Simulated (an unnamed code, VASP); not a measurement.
# Cross-check of Cu2O (Cuprite) between VASP and the unnamed code, part 3 of 3

One calculation is typed for both programs; each brings its own data sets. How far apart do they land? The cell is taken from a series of runs on this material, whose earlier steps may have relaxed, scaled, displaced or heated it; both programs get it as it stands.

VASP 6.6.1 and the unnamed code.

So far: Starting point; VASP: zone-centre phonons, LDA.

### 3. The unnamed code: zone-centre phonons, LDA

Level of this step: the unnamed code beside VASP: Kohn-Sham DFT, plane waves, LDA (unnamed code).

The unnamed code runs on its PAW soft_1 files.

The same cell, functional (in two slightly different forms) and mesh now go to the unnamed code, which takes its cutoff from its data sets.

Contents of input.yaml:

```yaml
crystal:
  lattice:
    - [4.2196012924, 0.0, 0.0]
    - [0.0, 4.2196012924, 0.0]
    - [0.0, 0.0, 4.2196012924]
  atoms:
    - { symbol: O, position: [0.0, 0.0, 0.0] }
    - { symbol: O, position: [0.5, 0.5, 0.5] }
    - { symbol: Cu, position: [0.25, 0.25, 0.25] }
    - { symbol: Cu, position: [0.25, 0.75, 0.75] }
    - { symbol: Cu, position: [0.75, 0.75, 0.25] }
    - { symbol: Cu, position: [0.75, 0.25, 0.75] }
kpoints:
  mp_grid: { grid: [8, 8, 8] }
hamiltonian:
  xc: lda
  pseudopotentials: { kind: paw, paw: { folder: soft_1 }, xc_functional: pbe }
scf:
  occupations: { method: fixed }
output:
  eigenvalues: true
phonons:
  method: dfpt
  dielectric: true
  rigid_motions: translations
```

On the command line:

```console
$ dft run input.yaml --threads 8 --pin off --max-ram 16384MiB --backend cpu --events-out ev --progress --plain --runs-dir out
```

Numbers of over 12 decimals in the logs are rounded to 6 here.

The program printed:

```text
Engine: dft, x86_64-unknown-linux-gnu
Pseudopotentials: kind: paw
Pseudopotential: O, paw, valence charge 6, recommended cutoff 420 eV (normal), soft_1/O.paw
Pseudopotential: Cu, paw, valence charge 19, recommended cutoff 420 eV (normal), soft_1/Cu.paw
Functional definition: SPW92
  exchange = slater_x
  correlation = pw_c
Crystal: 6 atoms, lattice volume = 75.130 Å³
Basis set: ecut = 420 eV, 1419 PW (Γ), exchange–correlation on 60×60×60 points (8 copies of the dense FFT grid, shifted against one another)
Bands: 53, of which v1, the nominal top of the filled ones, is band 44 counted from 1 (43 counted from 0)
Symmetry: 48 space group operations
k-points: 150 of 512 (irreducible under 2 space group operations, time reversal used)
Non-local potential: O, projectors of the file, l = 0: 2, l = 1: 2, l = 2: 1
Non-local potential: Cu, projectors of the file, l = 0: 3, l = 1: 2, l = 2: 3, l = 3: 1
PAW form: soft (Blöchl's): semilocal exchange-correlation on the pseudo side does not see the compensation charge
PAW frozen core: O, regenerated for the run's functional, and the local potential with it (the file was generated under x = pbe(κ = 0.804, μ = 0.219515), c = pbe(β = 0.066725))
PAW frozen core: Cu, regenerated for the run's functional, and the local potential with it (the file was generated under x = pbe(κ = 0.804, μ = 0.219515), c = pbe(β = 0.066725))
PAW one-centre angular grid: O, 110 points (default); XC on 64 Gauss nodes
PAW one-centre angular grid: Cu, 590 points (default); XC on 64 Gauss nodes
Initial density: superposition of atomic densities (chi_scale 0.1, normalization cell, long waves kept (reshape's long-wave potential 0.00 eV rms))
Initial wavefunctions: pseudopotential atomic-orbital guess
Functional: x = slater, c = lda
SCF iter   1: F=—  HF=-27331.037716 eV  |F-HF|=—  |Δ(HF+E_count)|=         —  Δρ=9.23e-2  dr2=3.34e0  ethr=3.10e-3  ⟨swp⟩=4.0  Hψ=21585  notcnv=0  defer=727
preconditioner: auto → Resta (q_TF=auto, 2.801 Å⁻¹)  ε∞=11.4  [insulator: Δε(μ)=0.482 eV  Ē_g=9.934 eV  n_scr=26 (ndim 8)  ℏωp=32.1 eV  f_vac=0.001  ε∞_Penn≈11.4]
SCF iter   2: F=—  HF=-27330.666722 eV  |F-HF|=—  |Δ(HF+E_count)|=   3.71e-1  Δρ=2.49e-2  dr2=1.58e-1  ethr=3.10e-3  ⟨swp⟩=2.1  Hψ=13631  notcnv=0  defer=790
SCF iter   3: F=—  HF=-27330.697309 eV  |F-HF|=—  |Δ(HF+E_count)|=   3.06e-2  Δρ=4.12e-2  dr2=6.66e-1  ethr=1.79e-4  ⟨swp⟩=2.4  Hψ=14536  notcnv=0  defer=966
SCF iter   4: F=—  HF=-27330.611078 eV  |F-HF|=—  |Δ(HF+E_count)|=   8.62e-2  Δρ=8.08e-3  dr2=2.81e-2  ethr=1.79e-4  ⟨swp⟩=2.0  Hψ=15540  notcnv=0  defer=1007
SCF iter   5: F=—  HF=-27330.593812 eV  |F-HF|=—  |Δ(HF+E_count)|=   1.73e-2  Δρ=2.46e-3  dr2=2.59e-3  ethr=3.19e-5  ⟨swp⟩=2.0  Hψ=13813  notcnv=0  defer=1028
SCF iter   6: F=—  HF=-27330.596379 eV  |F-HF|=—  |Δ(HF+E_count)|=   2.57e-3  Δρ=8.83e-4  dr2=5.56e-4  ethr=2.95e-6  ⟨swp⟩=2.0  Hψ=11711  notcnv=0  defer=1034
SCF iter   7: F=—  HF=-27330.596338 eV  |F-HF|=—  |Δ(HF+E_count)|=   4.12e-5  Δρ=1.99e-4  dr2=2.86e-5  ethr=6.32e-7  ⟨swp⟩=2.4  Hψ=9973  notcnv=0  defer=487
SCF iter   8: F=—  HF=-27330.596344 eV  |F-HF|=—  |Δ(HF+E_count)|=   5.44e-6  Δρ=1.23e-4  dr2=5.71e-6  ethr=3.25e-8  ⟨swp⟩=2.2  Hψ=11281  notcnv=0  defer=452
SCF iter   9: F=—  HF=-27330.596342 eV  |F-HF|=—  |Δ(HF+E_count)|=   2.02e-6  Δρ=1.03e-5  dr2=6.09e-8  ethr=6.49e-9  ⟨swp⟩=1.2  Hψ=8319  notcnv=0  defer=452
SCF iter  10: F=—  HF=-27330.596342 eV  |F-HF|=—  |Δ(HF+E_count)|=  6.33e-10  Δρ=2.42e-6  dr2=5.10e-9  ethr=6.92e-11  ⟨swp⟩=2.1  Hψ=10323  notcnv=0  defer=452
SCF iter  11: F=—  HF=-27330.596342 eV  |F-HF|=—  |Δ(HF+E_count)|=  3.42e-10  Δρ=8.36e-7  dr2=4.40e-10  ethr=5.79e-12  ⟨swp⟩=2.6  Hψ=12865  notcnv=0  defer=452
SCF iter  12: F=—  HF=-27330.596342 eV  |F-HF|=—  |Δ(HF+E_count)|=  4.37e-11  Δρ=5.17e-7  dr2=1.11e-10  ethr=1.00e-12  ⟨swp⟩=11.2  Hψ=40077  notcnv=0
SCF iter  13: F=-27330.596342 eV  HF=-27330.596342 eV  |F-HF|=1.46e-11  |Δ(HF+E_count)|=  2.18e-11  Δρ=5.87e-8  dr2=1.42e-12  ethr=1.00e-12  ⟨swp⟩=5.0  Hψ=31615  notcnv=0
SCF 1 converged in 13 iterations: F = -27330.596342 eV  dr2 = 1.42e-12
  greatest PAW one-centre occupation: 1.000 electrons in one spin orbital (limit 2), on the Cu atom at site 5 (counted from 0), in its partial waves of l = 0
DFPT response loops at Γ: preconditioner auto → Resta (q_TF=auto, 2.801 Å⁻¹)  ε∞=10.0 (no band partly filled); β = 1.00, the filter's whole step (`scf.mixing.beta` (0.50) is not read by the response loops at its default; to damp them type it under 1.00, their step now; it binds the ground state too); Broyden in place of MSR1
── the response to a field inside a basis, on 10×10×10 k-points: an SCF that follows is theirs, and a resumed run solves both again ──
Bands: 45, of which v1, the nominal top of the filled ones, is band 44 counted from 1 (43 counted from 0)
k-points: 35
Initial density: handed on by an earlier stage of this run
Initial wavefunctions: pseudopotential atomic-orbital guess (no wavefunctions were taken with the density)
Eigensolver: Dense (35 Hₖ)
SCF iter   1: F=—  HF=-27330.527218 eV  |F-HF|=—  |Δ(HF+E_count)|=         —  Δρ=3.74e-4  dr2=2.75e-5  ethr=1.00e-1
preconditioner: auto → Resta (q_TF=auto, 2.801 Å⁻¹)  ε∞=28.1  [insulator: Δε(μ)=0.629 eV  Ē_g=6.158 eV  n_scr=26 (ndim 8)  ℏωp=32.1 eV  f_vac=0.018  ε∞_Penn≈28.1]
SCF iter   2: F=—  HF=-27330.527232 eV  |F-HF|=—  |Δ(HF+E_count)|=   1.42e-5  Δρ=5.31e-4  dr2=1.12e-4  ethr=3.12e-8
SCF iter   3: F=—  HF=-27330.527234 eV  |F-HF|=—  |Δ(HF+E_count)|=   1.64e-6  Δρ=1.95e-4  dr2=1.21e-5  ethr=3.12e-8
SCF iter   4: F=—  HF=-27330.527219 eV  |F-HF|=—  |Δ(HF+E_count)|=   1.53e-5  Δρ=4.81e-5  dr2=8.98e-7  ethr=1.37e-8
SCF iter   5: F=—  HF=-27330.527220 eV  |F-HF|=—  |Δ(HF+E_count)|=   8.73e-7  Δρ=2.65e-5  dr2=1.49e-7  ethr=1.02e-9
SCF iter   6: F=-27330.527220 eV  HF=-27330.527220 eV  |F-HF|=1.71e-8  |Δ(HF+E_count)|=   5.16e-7  Δρ=8.51e-6  dr2=4.20e-8  ethr=1.70e-10
SCF 1 converged in 6 iterations: F = -27330.527220 eV  dr2 = 4.20e-8
  greatest PAW one-centre occupation: 1.000 electrons in one spin orbital (limit 2), on the Cu atom at site 2 (counted from 0), in its partial waves of l = 0
DFPT response loops at Γ: preconditioner auto → Resta (q_TF=auto, 2.801 Å⁻¹)  ε∞=9.8 (no band partly filled); β = 1.00, the filter's whole step (`scf.mixing.beta` (0.50) is not read by the response loops at its default; to damp them type it under 1.00, their step now; it binds the ground state too); Broyden in place of MSR1
WARN: field response: ε∞ stands inside a basis, on 10×10×10 points; the force constants stand on the 8×8×8 k-mesh, whose period is 9.22 times the interband length at k = (0.0000, 0.0000, 0.0000), direct gap 0.604 eV, under 14: take them and everything formed from them as unconverged, and compare with a denser kpoints.mp_grid
SCF converged after 13 iterations
Free energy (F): -27330.596342 eV
Harris-Foulkes:  -27330.596342 eV  (|F-HF|=1.46e-11)
Internal energy: -27330.596342 eV  (E = F + TS)
E sigma→0 (E₀):  -27330.596342 eV
Fermi energy:    10.761326 eV
--- Per-component energies (eV) ---
  E_band       = -1843.952698
  E_kinetic    = 1378.566703
  E_local      = -21362.369527  (includes V_loc(G=0)·N_el)
  E_nonlocal   = 3702.861425
  E_hartree    = 9021.144692
  E_xc         = -409.311711
  E_vxc        = -529.018634  (∫ρ·V_xc dr)
  E_paw        = -7295.941481  (= ΣΔE_a)
  E_vpaw       = -3076.286989  (= ΣTr[D̂ρ^β])
  E_aug_tail   = 0.004913  (compensation charges beyond the density's cutoff)
  E_ewald      = -12367.543842
  E_core_change = 1.992487  (= ΣΔE_core)
  E_smearing   = -0.000000  (= −TS)
  E_closure    = -0.000000  (closes the sum)
  Σ components = -27330.596342   (vs F -27330.596342, Δ=0.00e0)
--- Band table (eV; the first three rows and the last of 150) ---
  k-point 0: bands = [... 40 lower, 9.1441, 10.7613, 10.7613, 10.7613, 11.3656, 11.8722, 11.8722, 18.7851, ... 5 higher]
  k-point 1: bands = [... 40 lower, 9.1281, 10.1211, 10.7200, 10.7200, 11.5034, 12.1381, 12.5607, 18.4599, ... 5 higher]
  k-point 2: bands = [... 40 lower, 9.1514, 9.3160, 10.6014, 10.6014, 11.8962, 12.8267, 13.3540, 17.7621, ... 5 higher]
  k-point 149: bands = [... 40 lower, 9.7147, 10.1717, 10.1717, 10.1717, 13.1401, 13.1401, 13.1401, 15.7051, ... 5 higher]
--- Phonons (Γ-DFPT): 2 representative perturbations + reference, on 150 of 512 k-points (Σ response iterations 8) ---
  k mesh reduced under 2 symmetry operations, with k and −k counted as one. Each operation leaves every solved perturbation unchanged. A smaller set is not considered because the run solves the response to a homogeneous field
  ASR residual: 4.062e-5 → 0.000e0 eV/Å²; symmetrization residual: 2.146e-6 eV/Å²
  ASR residual per site (eV/Å²): 4.06e-5 4.06e-5 8.78e-6 8.78e-6 8.78e-6 8.78e-6
  Γ frequencies (cm⁻¹): 0.00 0.00 0.00 68.25 68.25 68.25 80.09 80.09 156.32 156.32 156.32 350.20 524.43 524.43 524.43 639.48 639.48 639.48
  ε∞ (high-frequency dielectric tensor):
        9.410593    -0.000000     0.000000
       -0.000000     9.410593     0.000000
        0.000000     0.000000     9.410593
  ε⁰ (static dielectric tensor: ions relaxed, cell fixed):
       10.270660     0.000000     0.000000
        0.000000    10.270660     0.000000
        0.000000     0.000000    10.270660
  ε⁰ − ε∞ (ionic part):
        0.860067     0.000000     0.000000
        0.000000     0.860067     0.000000
        0.000000     0.000000     0.860067
  softest optical mode at Γ: 68.25 cm⁻¹; the repairs (sum rule, projections) moved no ω² at Γ by more than (1.16 cm⁻¹)²
  Born effective charges Z* (e; rows j = field, columns β = displacement):
    site 0:
        -1.65050   -0.00000   -0.00000
        -0.00000   -1.65050   -0.00000
         0.00000    0.00000   -1.65050
    site 1:
        -1.65050   -0.00000   -0.00000
        -0.00000   -1.65050   -0.00000
         0.00000    0.00000   -1.65050
    site 2:
         0.82525    0.38192    0.38192
         0.38192    0.82525    0.38192
         0.38192    0.38192    0.82525
    site 3:
         0.82525   -0.38192   -0.38192
        -0.38192    0.82525    0.38192
        -0.38192    0.38192    0.82525
    site 4:
         0.82525    0.38192   -0.38192
         0.38192    0.82525   -0.38192
        -0.38192   -0.38192    0.82525
    site 5:
[...]
Z* charge neutrality: 1.573e-3 e pre-enforcement
  solved inside a basis spanned on kpoints, on 10×10×10 k-points transformed towards the longest dipole: ε∞ is read to err by 3.3e-2, Z* by 2.0e-2 e (field_mesh: kpoints solves on kpoints); Z* is corrected for what the basis lacks
  optical modes at Γ without the LO–TO term, one row a degenerate level:
      ω (cm⁻¹)  modes    IR ((D/Å)²/amu)
[...]
optical modes at Γ + LO–TO along q̂ = [1.0000, 0.0000, 0.0000]:
      ω (cm⁻¹)  modes    IR ((D/Å)²/amu)
[...]
optical modes at Γ + LO–TO along q̂ = [0.0000, 1.0000, 0.0000]:
      ω (cm⁻¹)  modes    IR ((D/Å)²/amu)
[...]
optical modes at Γ + LO–TO along q̂ = [0.0000, 0.0000, 1.0000]:
      ω (cm⁻¹)  modes    IR ((D/Å)²/amu)
         68.25      3             0.0000
         80.09      2             0.0000
        156.32      2             0.3965
        158.09      1             0.1727
        350.20      1             0.0000
        524.43      3             0.0000
        639.48      2            18.1419
        660.56      1             9.0965
```

It took 56 s on 8 threads of AMD EPYC 7B13 (Zen 3), shared host; peak memory 2.6 GiB.

### 4. Side by side

Known differences besides the potentials themselves: the two LDA forms differ slightly; fixed occupations in the unnamed code, narrow Gaussian smearing in VASP; VASP's response is taken on the typed mesh, the unnamed code refines its own for the field response alone; the data sets hold 88 valence electrons in the unnamed code (on its PAW soft_1 files) and 56 in VASP; the cutoff is 420 eV in the unnamed code and 600 eV in VASP; VASP's log shows a relativistic correction to its local exchange, the unnamed code's none. Total energies have different zeros and are not compared.

Compared:

| quantity | unnamed code | VASP | difference |
| --- | --- | --- | --- |
| ε∞ xx | 9.41 | 9.53 | -1.24 % |
| ε∞ yy | 9.41 | 9.53 | -1.24 % |
| ε∞ zz | 9.41 | 9.53 | -1.24 % |
| Born charge of O1 (mean of the diagonal) (e) | -1.65 | -1.68 | +0.03 |
| Born charge of Cu3 (mean of the diagonal) (e) | 0.83 | 0.84 | -0.01 |
| optical mode 1 to 3 (cm⁻¹) | 68.2 | 64.7 | +5.48 % |
| optical mode 4 to 5 (cm⁻¹) | 80.1 | 77.5 | +3.30 % |
| optical mode 6 to 8 (cm⁻¹) | 156.3 | 153.6 | +1.80 % |
| optical mode 9 (cm⁻¹) | 350.2 | 360.3 | -2.80 % |
| optical mode 10 to 12 (cm⁻¹) | 524.4 | 537.8 | -2.48 % |
| optical mode 13 to 15 (cm⁻¹) | 639.5 | 656.4 | -2.57 % |

Modes are paired by rising frequency, not by their patterns, so a pair may set unlike modes beside each other; they are those without the splitting of longitudinal modes.

### 5. Outcome

- r.m.s. difference of the optical zone-centre modes, each program's sorted by frequency (zone-centre phonons, LDA): 10 cm⁻¹
- difference in optical mode 1 to 3 (zone-centre phonons, LDA): +5.5 %

The r.m.s. difference of the optical zone-centre modes, each program's sorted by frequency is 10 cm⁻¹ (zone-centre phonons, LDA). The data sets hold unlike numbers of valence electrons (88 in the unnamed code and 56 in VASP), so part of the differences may come from the potentials. Among the rows given in per cent, the largest difference of the zone-centre phonons, LDA pair is in optical mode 1 to 3, +5.5 %. Such differences can come from data sets, numerical settings and the points named under the comparisons, not from the functional's error against experiment.

[Lines on the potential files, build, host, timing and source positions are cut from VASP's logs without a mark.]

[Logs are printed without paths, hosts, clocks, repeated set-up lines and the standing remarks that a program may print on its own settings, such as how far it seeks lower states.]

[Hosts, paths, dates, database ids (printed as entryN), source tags and the programs' standing remarks are cut or masked in the printed files.]

[VASP runs that did not converge can be left out without a line of their own.]
